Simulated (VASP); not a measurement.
A run of VASP 6.6.1 is set up as follows.

INCAR

```
SYSTEM = Al3N
ALGO = Normal ; DIPOL = 0.5 0.5 0.352
EDIFF = 1E-7 ; EDIFFG = -0.025
ENCUT = 520 ; GGA = PE
IBRION = 2 ; IDIPOL = 3
ISIF = 2 ; ISMEAR = 0
LASPH = .TRUE. ; LCHARG = .FALSE.
LDIPOL = .TRUE. ; LREAL = .FALSE.
LWAVE = .FALSE. ; NELM = 80
NSW = 36 ; PREC = Accurate
SIGMA = 0.1
```

Contents of KPOINTS:

```
k-points
0
G
  9 9 1
  0 0 0
```

File POSCAR:

```
Al3N
1.0
    2.8567582919      0.0000000000      0.0000000000
   -1.4283791460      2.4740252533      0.0000000000
    0.0000000000      0.0000000000     20.1013781961
Al N
3 1
Selective dynamics
Direct
    0.6666666667      0.3333333333      0.1989913309  F F F
    0.3333333333      0.6666666667      0.3134471576  F F F
    0.0000000000      0.0000000000      0.4278999237  F F F
    0.6666666667      0.3333333333      0.4668535952  F F T
```

Potentials or basis: VASP PAW PBE potentials, release 64 (Al, N).

Launch:

```bash
$ cat potpaw_PBE.64/Al/POTCAR potpaw_PBE.64/N/POTCAR > POTCAR
$ mpirun -np 1 vasp_std > vasp.out
```

Task: Estimate the band gap on the k mesh.

Result: Zero (band 7 reaches -0.14 eV, above the bottom of band 8 at -0.67 eV).

Task: Predict the energy gained by relaxing.

Result: 103.8 meV/atom.

Step by step:
```csv
step,energy change (eV),largest force on free atoms (eV/Å),pressure (GPa)
1,0.0000,2.1135,3.26
2,-0.1863,1.6541,4.69
3,-0.4043,0.3665,8.70
4,-0.4152,0.0210,8.05
```

A run of the PBE relaxation behind this (4 atoms in its input) took 88 s (wall time) on one MPI rank of AMD EPYC 9R45 (Zen 5). The host was shared with other jobs, which can slow a run.
